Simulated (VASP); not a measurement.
# YHg (Cmmm) in VASP: single point with r2SCAN

Aim: the single point of YHg with r2SCAN.

All numbers are computed with VASP 6.6.1; they aren't measurements. Logs are shortened: lines on timing, memory, paths and dates and some standing lists are left out, and cuts for length are marked.

### 1 The cell of the first run

It takes space group Cmmm (No. 65, orthorhombic). Conventional cell: a = 5.168 Å, b = 5.246 Å, c = 3.682 Å, α = 90.00°, β = 90.00°, γ = 90.00°. Y (site symmetry mmm) has 8 Hg at 3.17 to 3.20 Å and 6 Y at 3.68 Å within 4.2 Å. Within 4.2 Å of Hg (site symmetry mmm) lie 8 Y at 3.17 to 3.20 Å and 6 Hg at 3.68 Å.

### 2 Single point, r2SCAN (strain +0.0150 x Voigt [0, 0, 0, 0, 0, 1])

File POSCAR:

```
YHg
1.0
    3.6820000000      0.0276150000      0.0000000000
    0.0276150000      3.6820000000      0.0000000000
    0.0000000000      0.0000000000      3.6820000000
Y Hg
1 1
Direct
    0.5000000000      0.5000000000      0.5000000000
    0.0000000000      0.0000000000      0.0000000000
```

File INCAR.step1:

```
  ALGO = Normal
  EDIFF = 1E-4
  ENCUT = 520
  GGA = PE
  ISMEAR = 0
  LASPH = True
  LCHARG = False
  LREAL = False
  LWAVE = True
  NBANDS = 18
  NELM = 80
  PREC = Accurate
  SIGMA = 0.15
```

File INCAR.step2:

```
  ALGO = Normal
  EDIFF = 1E-6
  ENCUT = 520
  ISIF = 2
  ISMEAR = 0
  ISTART = 1
  LASPH = True
  LCHARG = False
  LMIXTAU = True
  LREAL = False
  LWAVE = False
  METAGGA = R2SCAN
  NBANDS = 18
  NELM = 80
  PREC = Accurate
  SIGMA = 0.15
```

File KPOINTS:

```
k-points
0
Gamma
  14 14 14
```

Potentials or basis: VASP PAW PBE potentials, release 64 (Y_sv, Hg).

Started as:

```bash
cat potpaw_PBE.64/Y_sv/POTCAR potpaw_PBE.64/Hg/POTCAR > POTCAR
cp INCAR.step1 INCAR
mpirun -np 1 vasp_std > vasp.out
cp INCAR.step2 INCAR
mpirun -np 1 vasp_std > vasp.out
```

OUTCAR:

```text
EDIFF = 1E-6
   ENCUT = 520
   ISIF = 2
   ISMEAR = 0
   ISTART = 1
   LASPH = True
   LREAL = False
   METAGGA = R2SCAN
   NELM = 80
   PREC = Accurate

 ion  position               nearest neighbor table
   1  0.500  0.500  0.500-   2 3.17   2 3.17   2 3.17   2 3.17   2 3.20   2 3.20   2 3.20   2 3.20

   2  0.000  0.000  0.000-   1 3.17   1 3.17   1 3.17   1 3.17   1 3.20   1 3.20   1 3.20   1 3.20

  LATTYP: Found a base centered orthorhombic cell.
 ALAT       =     5.1680808291
 B/A-ratio  =     1.0151133501
 C/A-ratio  =     0.7124501574

  Lattice vectors:

 A1 = (  -0.0276150000,  -3.6820000000,   0.0000000000)
 A2 = (   3.6820000000,   0.0276150000,   0.0000000000)
 A3 = (   0.0000000000,   0.0000000000,   3.6820000000)

Analysis of symmetry for initial positions (statically):
=====================================================================
 Subroutine PRICEL returns:
 Original cell was already a primitive cell.

 Routine SETGRP: Setting up the symmetry group for a
 base centered orthorhombic supercell.

 Subroutine GETGRP returns: Found  8 space group operations
 (whereof  8 operations were pure point group operations)
 out of a pool of  8 trial point group operations.

The static configuration has the point symmetry D_2h.

Analysis of symmetry for dynamics (positions and initial velocities):
=====================================================================
 Subroutine PRICEL returns:
 Original cell was already a primitive cell.

 Routine SETGRP: Setting up the symmetry group for a
 base centered orthorhombic supercell.

 Subroutine GETGRP returns: Found  8 space group operations
 (whereof  8 operations were pure point group operations)
 out of a pool of  8 trial point group operations.

The dynamic configuration has the point symmetry D_2h.

 Subroutine INISYM returns: Found  8 space group operations
 (whereof  8 operations are pure point group operations),
 and found     1 'primitive' translations

----------------------------------------------------------------------------------------

                                     Primitive cell

  volume of cell :      49.9145

  direct lattice vectors                    reciprocal lattice vectors
     3.682000000  0.027615000  0.000000000     0.271606804 -0.002037051  0.000000000
     0.027615000  3.682000000  0.000000000    -0.002037051  0.271606804  0.000000000
     0.000000000  0.000000000  3.682000000     0.000000000  0.000000000  0.271591526

  length of vectors
     3.682103555  3.682103555  3.682000000     0.271614443  0.271614443  0.271591526

  position of ions in fractional coordinates (direct lattice)
     0.500000000  0.500000000  0.500000000
     0.000000000  0.000000000  0.000000000

  ion indices of the primitive-cell ions
   primitive index   ion index
                 1           1
                 2           2

----------------------------------------------------------------------------------------

 KPOINTS: k-points

Automatic generation of k-mesh.
 Grid dimensions read from file:
 generate k-points for:   14   14   14

 Generating k-lattice:

  Cartesian coordinates                     Fractional coordinates (reciprocal lattice)
     0.019400486 -0.000145504  0.000000000     0.071428571  0.000000000  0.000000000
    -0.000145504  0.019400486  0.000000000     0.000000000  0.071428571  0.000000000
     0.000000000  0.000000000  0.019399395     0.000000000  0.000000000  0.071428571

  Length of vectors
     0.019401032  0.019401032  0.019399395

  Shift w.r.t. Gamma in fractional coordinates (k-lattice)
     0.000000000  0.000000000  0.000000000

 Subroutine IBZKPT returns following result:
 ===========================================

 Found    456 irreducible k-points:

 Following reciprocal coordinates:
            Coordinates               Weight
  0.000000  0.000000  0.000000      1.000000
  0.071429 -0.000000  0.000000      4.000000
  0.142857 -0.000000  0.000000      4.000000
  0.214286  0.000000  0.000000      4.000000
  0.285714  0.000000  0.000000      4.000000
  0.357143  0.000000  0.000000      4.000000
[... 16 lines left out ...]
  0.214286  0.142857  0.000000      4.000000
  0.285714  0.142857  0.000000      4.000000
 [... further k-points ...]
   k-points           NKPTS =    456   k-points in BZ     NKDIM =    456   number of bands    NBANDS=     18
   number of dos      NEDOS =    301   number of ions     NIONS =      2
   total plane-waves  NPLWV =  21952
   dimension x,y,z NGX =    28 NGY =   28 NGZ =   28
   dimension x,y,z NGXF=    56 NGYF=   56 NGZF=   56
   ions per type =               1   1
   NGX,Y,Z   is equivalent  to a cutoff of  12.64, 12.64, 12.64 a.u.
   NGXF,Y,Z  is equivalent  to a cutoff of  25.28, 25.28, 25.28 a.u.
 SYSTEM =  unknown system
   PREC   = accura    normal or accurate (medium, high low for compatibility)
   ISTART =      1    job   : 0-new  1-cont  2-samecut
   ICHARG =      0    charge: 1-file 2-atom 10-const
   ISPIN  =      1    spin polarized calculation?
   LNONCOLLINEAR =      F non collinear calculations
   LSORBIT =      F    spin-orbit coupling
   LASPH  =      T    aspherical Exc in radial PAW
   ENCUT  =  520.0 eV  38.22 Ry    6.18 a.u.   6.85  6.85  6.85*2*pi/ulx,y,z
   NELM   =     80;   NELMIN=  2; NELMDL=  0     # of ELM steps
   EDIFF  = 0.1E-05   stopping-criterion for ELM
   LREAL  =      F    real-space projection
   EDIFFG = 0.1E-04   stopping-criterion for IOM
   NSW    =      0    number of steps for IOM
   IBRION =     -1    ionic relax: 0-MD 1-quasi-New 2-CG
   NFREE  =      0    steps in history (QN), initial steepest desc. (CG)
   ISIF   =      2    stress and relaxation
   ISYM   =      2    0-nonsym 1-usesym 2-fastsym
   POTIM  = 0.5000    time-step for ionic-motion
   TEBEG  =    0.0;   TEEND  =   0.0 temperature during run
   PSTRESS=    0.0 pullay stress
   NELECT =      23.0000    total number of electrons
   NUPDOWN=      -1.0000    fix difference up-down
   EMIN   =  10.00;   EMAX   =-10.00  energy-range for DOS
   EFERMI =   0.00;   METHOD = LEGACY
   ISMEAR =     0;   SIGMA  =   0.15  broadening in eV -4-tet -1-fermi 0-gaus
   EFERMI_NEDOS =   21; number of points for ismear=-14 and -15
   IALGO  =     38    algorithm
   IMIX   =      4    mixing-type and parameters
     AMIX     =   0.40;   BMIX     =  1.00
     AMIX_MAG =   1.60;   BMIX_MAG =  1.00
  volume/ion in A,a.u.               =      24.96       168.42
  Fermi-wavevector in a.u.,A,eV,Ry     =   1.264470  2.389501 21.754137  1.598884
  Thomas-Fermi vector in A             =   2.397773
   LORBIT       =      0    0 simple, 1 ext, 2 COOP (PROOUT), +10 PAW based schemes
   METAGGA = R2SCAN    functional components
   LHFCALC =     F    Hartree Fock is set to
   AEXX    =    0.0000 exact exchange contribution
   IVDW    =     0    specifies the selected vdW correction
   LEPSILON=     F    determine dielectric tensor
   LRPA    =     F    only Hartree local field effects (RPA)
 non-spin polarized calculation
 Gauss-broadening in eV      SIGMA  =   0.15
  energy-cutoff  :      520.00
  volume of cell :       49.91
 maximum number of plane-waves:      1372
   NGX = 13   NGY = 13   NGZ = 13

 number of electron      23.0000002 magnetization

 Free energy of the ion-electron system (eV)
  ---------------------------------------------------
  ext. energy  EPLUGINS =         0.00000000
  ---------------------------------------------------
  free energy    TOTEN  =       -70.86036377 eV

  energy without entropy =      -70.84556829  energy(sigma->0) =      -70.85296603

 E-fermi :   4.1195     XC(G=0): -11.3806

 val. band max:        4.1181208266   @ k =  -0.2143   0.1429   0.2143
 cond. band min:       4.1202829719   @ k =  -0.2857   0.2143   0.0000
 fundamental gap:      0.0021621453
 Fermi energy:         4.1195195773

 k-point     1 :       0.0000    0.0000    0.0000
  band No.  band energies     occupation
      1     -40.7642      2.00000
      2     -19.9833      2.00000
      3     -19.9812      2.00000
      4     -19.9794      2.00000
      5      -4.3738      2.00000
      6      -4.1368      2.00000
[... 10 lines left out ...]
     17       8.6556      0.00000
     18       8.6568      0.00000

 k-point     2 :       0.0714   -0.0000    0.0000
  band No.  band energies     occupation
      1     -40.7633      2.00000
      2     -19.9949      2.00000
      3     -19.9803      2.00000
      4     -19.9802      2.00000
      5      -4.3000      2.00000
      6      -4.1289      2.00000
[... 10 lines left out ...]
     17       9.2839      0.00000
     18       9.2851      0.00000

 k-point     3 :       0.1429   -0.0000    0.0000
  band No.  band energies     occupation
      1     -40.7610      2.00000
      2     -20.0320      2.00000
      3     -19.9779      2.00000
      4     -19.9778      2.00000
      5      -4.1321      2.00000
      6      -4.1071      2.00000
[... 10 lines left out ...]
     17      10.1737      0.00000
     18      10.1757      0.00000

 k-point     4 :       0.2143    0.0000    0.0000
  band No.  band energies     occupation
      1     -40.7576      2.00000
      2     -20.0853      2.00000
      3     -19.9743      2.00000
      4     -19.9742      2.00000
      5      -4.0753      2.00000
      6      -4.0131      2.00000
[... 10 lines left out ...]
     17      11.1316      0.00000
     18      11.1345      0.00000

 k-point     5 :       0.2857    0.0000    0.0000
  band No.  band energies     occupation
      1     -40.7538      2.00000
      2     -20.1437      2.00000
      3     -19.9703      2.00000
      4     -19.9702      2.00000
      5      -4.0395      2.00000
      6      -3.9136      2.00000
[... 10 lines left out ...]
     17      12.1440      0.00000
     18      12.1489      0.00000

 k-point     6 :       0.3571    0.0000    0.0000
  band No.  band energies     occupation
      1     -40.7503      2.00000
      2     -20.1956      2.00000
      3     -19.9667      2.00000
      4     -19.9666      2.00000
      5      -4.0068      2.00000
      6      -3.8290      2.00000
[... 10 lines left out ...]
     17      13.2009      0.00000
     18      13.2150      0.00000

 k-point     7 :       0.4286    0.0000    0.0000
  band No.  band energies     occupation
      1     -40.7480      2.00000
      2     -20.2312      2.00000
      3     -19.9643      2.00000
      4     -19.9641      2.00000
      5      -3.9839      2.00000
      6      -3.7718      2.00000
[... 10 lines left out ...]
     17      13.5776      0.00000
     18      13.5909      0.00000

 k-point     8 :       0.5000    0.0000    0.0000
  band No.  band energies     occupation
      1     -40.7471      2.00000
      2     -20.2439      2.00000
      3     -19.9634      2.00000
      4     -19.9632      2.00000
      5      -3.9756      2.00000
      6      -3.7517      2.00000
[... 10 lines left out ...]
     17      13.2981      0.00000
     18      13.5049      0.00000
[... 229 lines left out ...]
     17      10.6157      0.00000
     18      11.3104      0.00000

 k-point    20 :      -0.1429    0.0714    0.0000
  band No.  band energies     occupation
      1     -40.7601      2.00000
      2     -20.0315      2.00000
      3     -19.9907      2.00000
      4     -19.9769      2.00000
      5      -4.1011      2.00000
      6      -4.0629      2.00000
[... 10 lines left out ...]
     17       9.7535      0.00000
     18      10.4274      0.00000

 k-point    21 :      -0.0714    0.0714    0.0000
  band No.  band energies     occupation
      1     -40.7625      2.00000
      2     -19.9973      2.00000
      3     -19.9904      2.00000
      4     -19.9795      2.00000
      5      -4.2247      2.00000
      6      -4.1076      2.00000
[... 10 lines left out ...]
     17       9.0668      0.00000
     18       9.6736      0.00000

 k-point    22 :       0.1429    0.1429    0.0000
  band No.  band energies     occupation
      1     -40.7578      2.00000
      2     -20.0305      2.00000
      3     -20.0235      2.00000
      4     -19.9740      2.00000
      5      -4.0760      2.00000
      6      -3.9603      2.00000
[... 10 lines left out ...]
     17       9.4973      0.00000
     18      10.9078      0.00000

 k-point    23 :       0.2143    0.1429    0.0000
  band No.  band energies     occupation
      1     -40.7545      2.00000
      2     -20.0794      2.00000
      3     -20.0216      2.00000
      4     -19.9700      2.00000
      5      -4.0406      2.00000
      6      -3.8845      2.00000
[... 10 lines left out ...]
     17       9.9945      0.00000
     18      11.6182      0.00000

 k-point    24 :       0.2857    0.1429    0.0000
  band No.  band energies     occupation
      1     -40.7508      2.00000
      2     -20.1363      2.00000
      3     -20.0164      2.00000
      4     -19.9656      2.00000
      5      -4.0053      2.00000
      6      -3.8118      2.00000
[... 10 lines left out ...]
     17      10.7001      0.00000
     18      12.4271      0.00000

 [... further k-points ...]
[... 5 lines left out ...]
  --------------------------------------------------------------------------------------
  -------------------------------------------------------------------------------------
  Total        0.4512616      0.4512616      0.4508170     -0.2060058      0.0000000      0.0000000
  in kB       14.4847857     14.4847857     14.4705131     -6.6124618      0.0000000      0.0000000
  external PRESSURE =      14.4800282 kB  Pullay stress =       0.0000000 kB

 VOLUME and BASIS-vectors are now :
 -----------------------------------------------------------------------------
  energy-cutoff  :      520.00
  volume of cell :       49.91
      direct lattice vectors                 reciprocal lattice vectors
     3.682000000  0.027615000  0.000000000     0.271606804 -0.002037051  0.000000000
     0.027615000  3.682000000  0.000000000    -0.002037051  0.271606804  0.000000000
     0.000000000  0.000000000  3.682000000     0.000000000  0.000000000  0.271591526

 POSITION                                       TOTAL-FORCE (eV/Angst)
 -----------------------------------------------------------------------------------
      1.85481      1.85481      1.84100        -0.000000      0.000000      0.000000
      0.00000      0.00000      0.00000         0.000000      0.000000      0.000000
 -----------------------------------------------------------------------------------
    total drift:                               -0.000000      0.000000      0.000000

  FREE ENERGIE OF THE ION-ELECTRON SYSTEM (eV)
  ---------------------------------------------------
  free  energy   TOTEN  =       -70.8603637738 eV

  energy  without entropy=      -70.8455682860  energy(sigma->0) =      -70.85296603
```

Run time: 13 min. Hardware: 1 thread of Intel Xeon 6975P-C, shared host; peak memory 0.57 GiB.

Results:

- Free energy: -70.8604 eV
- Pressure: 1.4 GPa
- Band gap on the k mesh: zero (an odd number of electrons rules out a gap without spin polarisation)

Stress tensor (GPa, compression positive):
```
 1.45 -0.66  0.00
-0.66  1.45  0.00
 0.00  0.00  1.45
```

Levels at points of the mesh, in eV from the Fermi level:
```tsv
k point	band 8	band 9	band 10	band 11	band 12	band 13	band 14	band 15	band 16	band 17
(0.00, 0.00, 0.00)	-7.65	-7.63	-7.61	0.39	0.39	4.01	4.01	4.02	4.54	4.54
(0.50, 0.00, 0.00)	-7.75	-7.56	-5.40	-3.80	0.17	1.11	1.12	3.79	5.03	9.18
(0.50, 0.50, 0.00)	-7.89	-7.20	-4.85	-0.86	-0.70	0.70	3.01	3.06	4.96	5.69
(0.00, 0.00, 0.50)	-7.75	-7.56	-5.40	-3.80	0.17	1.05	1.17	3.78	5.03	9.19
(0.50, 0.00, 0.50)	-7.90	-7.20	-4.85	-0.78	-0.78	0.70	3.03	3.03	4.96	5.70
(0.50, 0.50, 0.50)	-7.19	-7.19	-2.22	-2.19	-2.16	-2.08	5.09	5.09	5.58	5.68
```

Caveat: the cell differs from its parent crystal (strain +0.0150 x Voigt [0, 0, 0, 0, 0, 1]); the PAW data sets were made with another functional, which shifts forces and pressure a little; spin-orbit coupling is left out, which moves the levels of the heavy elements.
